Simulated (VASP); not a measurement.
# CrCoPt2 (R3m) in VASP: a series of runs

CrCoPt2 is run at these levels: PBE, PBE+U; tasks: single point.

All numbers are computed with VASP 6.6.1; they aren't measurements. Logs are shortened: lines on timing, memory, paths and dates and some standing lists are left out, and cuts for length are marked.

## 1. The cell of the first run

Symmetry: R3m, No. 160, trigonal system. Conventional cell: a = 2.700 Å, b = 2.700 Å, c = 26.102 Å, α = 90.00°, β = 90.00°, γ = 120.00°. Cr (site symmetry 3m) has 3 Co at 2.46 Å and 3 Pt at 2.63 Å and 6 Cr at 2.70 Å within 3.3 Å. Within 3.3 Å of Co (site symmetry 3m) lie 3 Cr at 2.46 Å and 3 Pt at 2.68 Å and 6 Co at 2.70 Å. Within 3.5 Å of Pt (site symmetry 3m) lie 3 Cr at 2.63 Å and 9 Pt at 2.70 to 2.94 Å. Within 3.5 Å of Pt (site symmetry 3m) lie 3 Co at 2.68 Å and 9 Pt at 2.70 to 2.94 Å.

## 2. Single point, PBE, collinear spin, ferromagnetic start

INCAR reads:

```
PREC = Accurate
ENCUT = 520
EDIFF = 1E-7
ISMEAR = 0
SIGMA = 0.1
LREAL = F
LASPH = T
NELM = 150
ALGO = Fast
ISIF = 2
LWAVE = F
LCHARG = T
ISPIN = 2
MAGMOM = 0 3 0 0
LORBIT = 11
LMAXMIX = 4
GGA = PE
LELF = T
LVHAR = T
NBANDS = 32
```

KPOINTS reads:

```
regular mesh
0
Gamma
  6 6 6
```

POSCAR reads:

```
CrCoPt2
1.0
    1.3500330628      0.7794419522      8.7005764434
   -1.3500330628      0.7794419522      8.7005764434
    0.0000000000     -1.5588839045      8.7005764434
Cr Co Pt
1 1 2
Direct
    0.2545830000      0.2545830000      0.2545830000
    0.9942880000      0.9942880000      0.9942880000
    0.5067090000      0.5067090000      0.5067090000
    0.7444200000      0.7444200000      0.7444200000
```

Potentials or basis: VASP PAW PBE potentials, release 64 (Cr_pv, Co, Pt).

On the command line:

```bash
> cat potpaw_PBE.64/Cr_pv/POTCAR potpaw_PBE.64/Co/POTCAR potpaw_PBE.64/Pt/POTCAR > POTCAR
> mpirun -np 1 vasp_std > vasp.out
```

OUTCAR:

```text
PREC = Accurate
   ENCUT = 520
   EDIFF = 1E-7
   ISMEAR = 0
   LREAL = F
   LASPH = T
   NELM = 150
   ISIF = 2
   ISPIN = 2
   LORBIT = 11
   GGA = PE

 ion  position               nearest neighbor table
   1  0.255  0.255  0.255-   2 2.46   2 2.46   2 2.46   3 2.63   3 2.63   3 2.63
   2  0.994  0.994  0.994-   1 2.46   1 2.46   1 2.46   4 2.68   4 2.68   4 2.68
   3  0.507  0.507  0.507-   1 2.63   1 2.63   1 2.63   4 2.94   4 2.94   4 2.94
   4  0.744  0.744  0.744-   2 2.68   2 2.68   2 2.68   3 2.94   3 2.94   3 2.94

  LATTYP: Found a trigonal (rhomboedric) cell.
 ALAT       =     8.8391260583
 COS(alpha) =     0.9533447899

  Lattice vectors:

 A1 = (   1.3500330628,   0.7794419522,   8.7005764434)
 A2 = (  -1.3500330628,   0.7794419522,   8.7005764434)
 A3 = (   0.0000000000,  -1.5588839045,   8.7005764434)

Analysis of symmetry for initial positions (statically):
=====================================================================
 Subroutine PRICEL returns:
 Original cell was already a primitive cell.

 Routine SETGRP: Setting up the symmetry group for a
 trigonal (rhombohedral) supercell.

 Subroutine GETGRP returns: Found  6 space group operations
 (whereof  6 operations were pure point group operations)
 out of a pool of 12 trial point group operations.

The static configuration has the point symmetry C_3v.

Analysis of symmetry for dynamics (positions and initial velocities):
=====================================================================
 Subroutine PRICEL returns:
 Original cell was already a primitive cell.

 Routine SETGRP: Setting up the symmetry group for a
 trigonal (rhombohedral) supercell.

 Subroutine GETGRP returns: Found  6 space group operations
 (whereof  6 operations were pure point group operations)
 out of a pool of 12 trial point group operations.

The dynamic configuration has the point symmetry C_3v.

Analysis of structural, dynamic, and magnetic symmetry:
=====================================================================
 Subroutine PRICEL returns:
 Original cell was already a primitive cell.

 Routine SETGRP: Setting up the symmetry group for a
 trigonal (rhombohedral) supercell.

 Subroutine GETGRP returns: Found  6 space group operations
 (whereof  6 operations were pure point group operations)
 out of a pool of 12 trial point group operations.

The overall configuration has the point symmetry C_3v.

 Subroutine INISYM returns: Found  6 space group operations
 (whereof  6 operations are pure point group operations),
 and found     1 'primitive' translations

----------------------------------------------------------------------------------------

                                     Primitive cell

  volume of cell :      54.9323

  direct lattice vectors                    reciprocal lattice vectors
     1.350033063  0.779441952  8.700576443     0.370361300  0.213828196  0.038311638
    -1.350033063  0.779441952  8.700576443    -0.370361300  0.213828196  0.038311638
     0.000000000 -1.558883905  8.700576443     0.000000000 -0.427656392  0.038311638

  length of vectors
     8.839126058  8.839126058  8.839126058     0.429369039  0.429369039  0.429369039

  position of ions in fractional coordinates (direct lattice)
     0.254583000  0.254583000  0.254583000
     0.994288000  0.994288000  0.994288000
     0.506709000  0.506709000  0.506709000
     0.744420000  0.744420000  0.744420000

  ion indices of the primitive-cell ions
   primitive index   ion index
                 1           1
                 2           2
                 3           3
                 4           4

----------------------------------------------------------------------------------------

 KPOINTS: regular mesh

Automatic generation of k-mesh.
 Grid dimensions read from file:
 generate k-points for:    6    6    6

 Generating k-lattice:

  Cartesian coordinates                     Fractional coordinates (reciprocal lattice)
     0.061726883  0.035638033  0.006385273     0.166666667 -0.000000000  0.000000000
    -0.061726883  0.035638033  0.006385273    -0.000000000  0.166666667  0.000000000
     0.000000000 -0.071276065  0.006385273     0.000000000  0.000000000  0.166666667

  Length of vectors
     0.071561506  0.071561506  0.071561506

  Shift w.r.t. Gamma in fractional coordinates (k-lattice)
     0.000000000  0.000000000  0.000000000

 Subroutine IBZKPT returns following result:
 ===========================================

 Found     32 irreducible k-points:

 Following reciprocal coordinates:
            Coordinates               Weight
  0.000000  0.000000  0.000000      1.000000
  0.166667  0.000000 -0.000000      6.000000
  0.333333 -0.000000  0.000000      6.000000
  0.500000  0.000000  0.000000      3.000000
  0.166667  0.166667  0.000000      6.000000
  0.333333  0.166667  0.000000     12.000000
[... 16 lines left out ...]
  0.500000  0.500000  0.166667      6.000000
 -0.333333  0.500000  0.166667     12.000000
 [... further k-points ...]
   k-points           NKPTS =     32   k-points in BZ     NKDIM =     32   number of bands    NBANDS=     32
   number of dos      NEDOS =    301   number of ions     NIONS =      4
   total plane-waves  NPLWV = 343000
   dimension x,y,z NGX =    70 NGY =   70 NGZ =   70
   dimension x,y,z NGXF=   140 NGYF=  140 NGZF=  140
   ions per type =               1   1   2
   NGX,Y,Z   is equivalent  to a cutoff of  13.17, 13.17, 13.17 a.u.
   NGXF,Y,Z  is equivalent  to a cutoff of  26.33, 26.33, 26.33 a.u.
 SYSTEM =  unknown system
   PREC   = accura    normal or accurate (medium, high low for compatibility)
   ISTART =      0    job   : 0-new  1-cont  2-samecut
   ICHARG =      2    charge: 1-file 2-atom 10-const
   ISPIN  =      2    spin polarized calculation?
   LNONCOLLINEAR =      F non collinear calculations
   LSORBIT =      F    spin-orbit coupling
   LASPH  =      T    aspherical Exc in radial PAW
   ENCUT  =  520.0 eV  38.22 Ry    6.18 a.u.  16.43 16.43 16.43*2*pi/ulx,y,z
   NELM   =    150;   NELMIN=  2; NELMDL= -5     # of ELM steps
   EDIFF  = 0.1E-06   stopping-criterion for ELM
   LREAL  =      F    real-space projection
   EDIFFG = 0.1E-05   stopping-criterion for IOM
   NSW    =      0    number of steps for IOM
   IBRION =     -1    ionic relax: 0-MD 1-quasi-New 2-CG
   NFREE  =      0    steps in history (QN), initial steepest desc. (CG)
   ISIF   =      2    stress and relaxation
   ISYM   =      2    0-nonsym 1-usesym 2-fastsym
   POTIM  = 0.5000    time-step for ionic-motion
   TEBEG  =    0.0;   TEEND  =   0.0 temperature during run
   PSTRESS=    0.0 pullay stress
   NELECT =      41.0000    total number of electrons
   NUPDOWN=      -1.0000    fix difference up-down
   EMIN   =  10.00;   EMAX   =-10.00  energy-range for DOS
   EFERMI =   0.00;   METHOD = LEGACY
   ISMEAR =     0;   SIGMA  =   0.10  broadening in eV -4-tet -1-fermi 0-gaus
   EFERMI_NEDOS =   21; number of points for ismear=-14 and -15
   IALGO  =     68    algorithm
   IMIX   =      4    mixing-type and parameters
     AMIX     =   0.40;   BMIX     =  1.00
     AMIX_MAG =   1.60;   BMIX_MAG =  1.00
  volume/ion in A,a.u.               =      13.73        92.68
  Fermi-wavevector in a.u.,A,eV,Ry     =   1.485002  2.806246 30.003978  2.205230
  Thomas-Fermi vector in A             =   2.598468
   LORBIT       =     11    0 simple, 1 ext, 2 COOP (PROOUT), +10 PAW based schemes
   GGA     = PE    functional components
   LHFCALC =     F    Hartree Fock is set to
   AEXX    =    0.0000 exact exchange contribution
   IVDW    =     0    specifies the selected vdW correction
   LEPSILON=     F    determine dielectric tensor
   LRPA    =     F    only Hartree local field effects (RPA)
 spin polarized calculation
 RMM-DIIS sequential band-by-band and
 Gauss-broadening in eV      SIGMA  =   0.10
  energy-cutoff  :      520.00
  volume of cell :       54.93
 maximum number of plane-waves:      1504
 NGX is ok and might be reduce to    70
   NGX = 33   NGY = 33   NGZ = 33

 number of electron      41.0000006 magnetization       0.6259826

 Free energy of the ion-electron system (eV)
  ---------------------------------------------------
  ext. energy  EPLUGINS =         0.00000000
  ---------------------------------------------------
  free energy    TOTEN  =       -28.79090565 eV

  energy without entropy =      -28.76150386  energy(sigma->0) =      -28.77620476

 E-fermi :  10.4182     XC(G=0): -13.2358

 val. band max:       10.4111436605   @ k =  -0.3333   0.5000   0.1667
 cond. band min:      10.4206299233   @ k =   0.5000   0.3333   0.3333
 fundamental gap:      0.0094862628
 Fermi energy:        10.4182162899

 spin component 1

 k-point     1 :       0.0000    0.0000    0.0000
  band No.  band energies     occupation
      1     -32.4021      1.00000
      2     -32.1638      1.00000
      3     -32.1638      1.00000
      4       0.7625      1.00000
      5       2.2600      1.00000
      6       3.8170      1.00000
[... 829 lines left out ...]
     31      19.7053      0.00000
     32      20.8164      0.00000

 [... further k-points ...]

 spin component 2

 k-point     1 :       0.0000    0.0000    0.0000
  band No.  band energies     occupation
      1     -33.1778      1.00000
      2     -32.8111      1.00000
      3     -32.8111      1.00000
      4       0.7426      1.00000
      5       2.2642      1.00000
      6       3.7644      1.00000
[... 829 lines left out ...]
     31      19.7239      0.00000
     32      20.8394      0.00000

 [... further k-points ...]

------------------------ aborting loop because EDIFF is reached ----------------------------------------

  FORCE on cell =-STRESS in cart. coord.  units (eV):
  Direction    XX          YY          ZZ          XY          YZ          ZX
  --------------------------------------------------------------------------------------
  -------------------------------------------------------------------------------------
  Total       -0.9398273     -0.9398273     -0.4770298      0.0000000      0.0000000      0.0000000
  in kB      -27.4113964    -27.4113964    -13.9132512      0.0000000      0.0000000      0.0000000
  external PRESSURE =     -22.9120146 kB  Pullay stress =       0.0000000 kB

 VOLUME and BASIS-vectors are now :
 -----------------------------------------------------------------------------
  energy-cutoff  :      520.00
  volume of cell :       54.93
      direct lattice vectors                 reciprocal lattice vectors
     1.350033063  0.779441952  8.700576443     0.370361300  0.213828196  0.038311638
    -1.350033063  0.779441952  8.700576443    -0.370361300  0.213828196  0.038311638
     0.000000000 -1.558883905  8.700576443     0.000000000 -0.427656392  0.038311638

 POSITION                                       TOTAL-FORCE (eV/Angst)
 -----------------------------------------------------------------------------------
      0.00000     -0.00000      6.64506         0.000000     -0.000000      0.279781
      0.00000     -0.00000     25.95264         0.000000      0.000000     -0.059483
      0.00000     -0.00000     13.22598         0.000000      0.000000     -0.224343
      0.00000     -0.00000     19.43065         0.000000     -0.000000      0.004046
 -----------------------------------------------------------------------------------
    total drift:                                0.000000      0.000000      0.000467

  FREE ENERGIE OF THE ION-ELECTRON SYSTEM (eV)
  ---------------------------------------------------
  free  energy   TOTEN  =       -28.7909056479 eV

  energy  without entropy=      -28.7615038632  energy(sigma->0) =      -28.77620476

 total charge

# of ion       s       p       d       tot
------------------------------------------
    1        0.383   6.322   4.116  10.821
    2        0.447   0.443   7.231   8.122
    3        0.710   0.666   8.028   9.404
    4        0.684   0.611   8.056   9.352
--------------------------------------------------
tot          2.225   8.042  27.432  37.699

 magnetization (x)

# of ion       s       p       d       tot
------------------------------------------
    1       -0.007  -0.016  -0.667  -0.690
    2        0.004  -0.013   1.309   1.300
    3        0.002  -0.003  -0.032  -0.033
    4       -0.000  -0.009   0.110   0.100
--------------------------------------------------
tot         -0.001  -0.041   0.719   0.677
```

Run time: 30 min. Hardware: 1 thread of Intel Xeon 6975P-C (Granite Rapids), shared host; peak memory 1.1 GiB.

Results:

```yaml
Free_energy: -28.7909 eV
Pressure: -2.3 GPa
Largest_force: 0.280 eV/Å
Net_moment: 0.63 μB per cell
Site_moments: Cr -0.69; Co +1.30; Pt -0.03, +0.10 μB
Valence_electrons_inside_the_program's_atomic_spheres: Cr 10.82; Co 8.12; Pt 9.40, 9.35
```

Forces on the atoms (eV/Å):
```
Cr   0.000  0.000  0.280
Co   0.000  0.000 -0.059
Pt   0.000  0.000 -0.224
Pt   0.000  0.000  0.004
```

Levels at points of the mesh, in eV from the Fermi level:
Spin up:
| k point | band 18 | band 19 | band 20 | band 21 | band 22 | band 23 | band 24 | band 25 | band 26 | band 27 |
| --- | --- | --- | --- | --- | --- | --- | --- | --- | --- | --- |
| (0.00, 0.00, 0.00) | -1.48 | -1.48 | -1.00 | -0.71 | -0.71 | 0.22 | 0.22 | 0.29 | 1.50 | 1.50 |
| (0.50, 0.00, 0.00) | -0.81 | -0.04 | 0.12 | 0.72 | 1.23 | 1.55 | 2.11 | 2.12 | 3.04 | 3.65 |
| (0.50, 0.50, 0.00) | -0.23 | 0.12 | 0.18 | 0.71 | 0.98 | 1.35 | 2.12 | 2.18 | 2.90 | 3.82 |
| (0.50, 0.50, 0.50) | -1.75 | -1.56 | -1.56 | -0.55 | -0.55 | -0.44 | 0.19 | 0.19 | 1.47 | 1.47 |
Spin down:
```
           k point  band 19  band 20  band 21  band 22  band 23  band 24
(0.00, 0.00, 0.00)    -0.77    -0.77    -0.54    -0.54     0.16     0.16
(0.50, 0.00, 0.00)     0.11     0.62     0.78     0.90     1.55     2.00
(0.50, 0.50, 0.00)     0.63     0.65     0.77     1.07     1.08     1.56
(0.50, 0.50, 0.50)    -0.83    -0.83    -0.51    -0.27    -0.27     0.15
```

Caveat: the k points lie up to 0.45 Å⁻¹ apart; spin-orbit coupling is left out, which moves the levels of the heavy elements.

(Continued in part 2 of 2.)
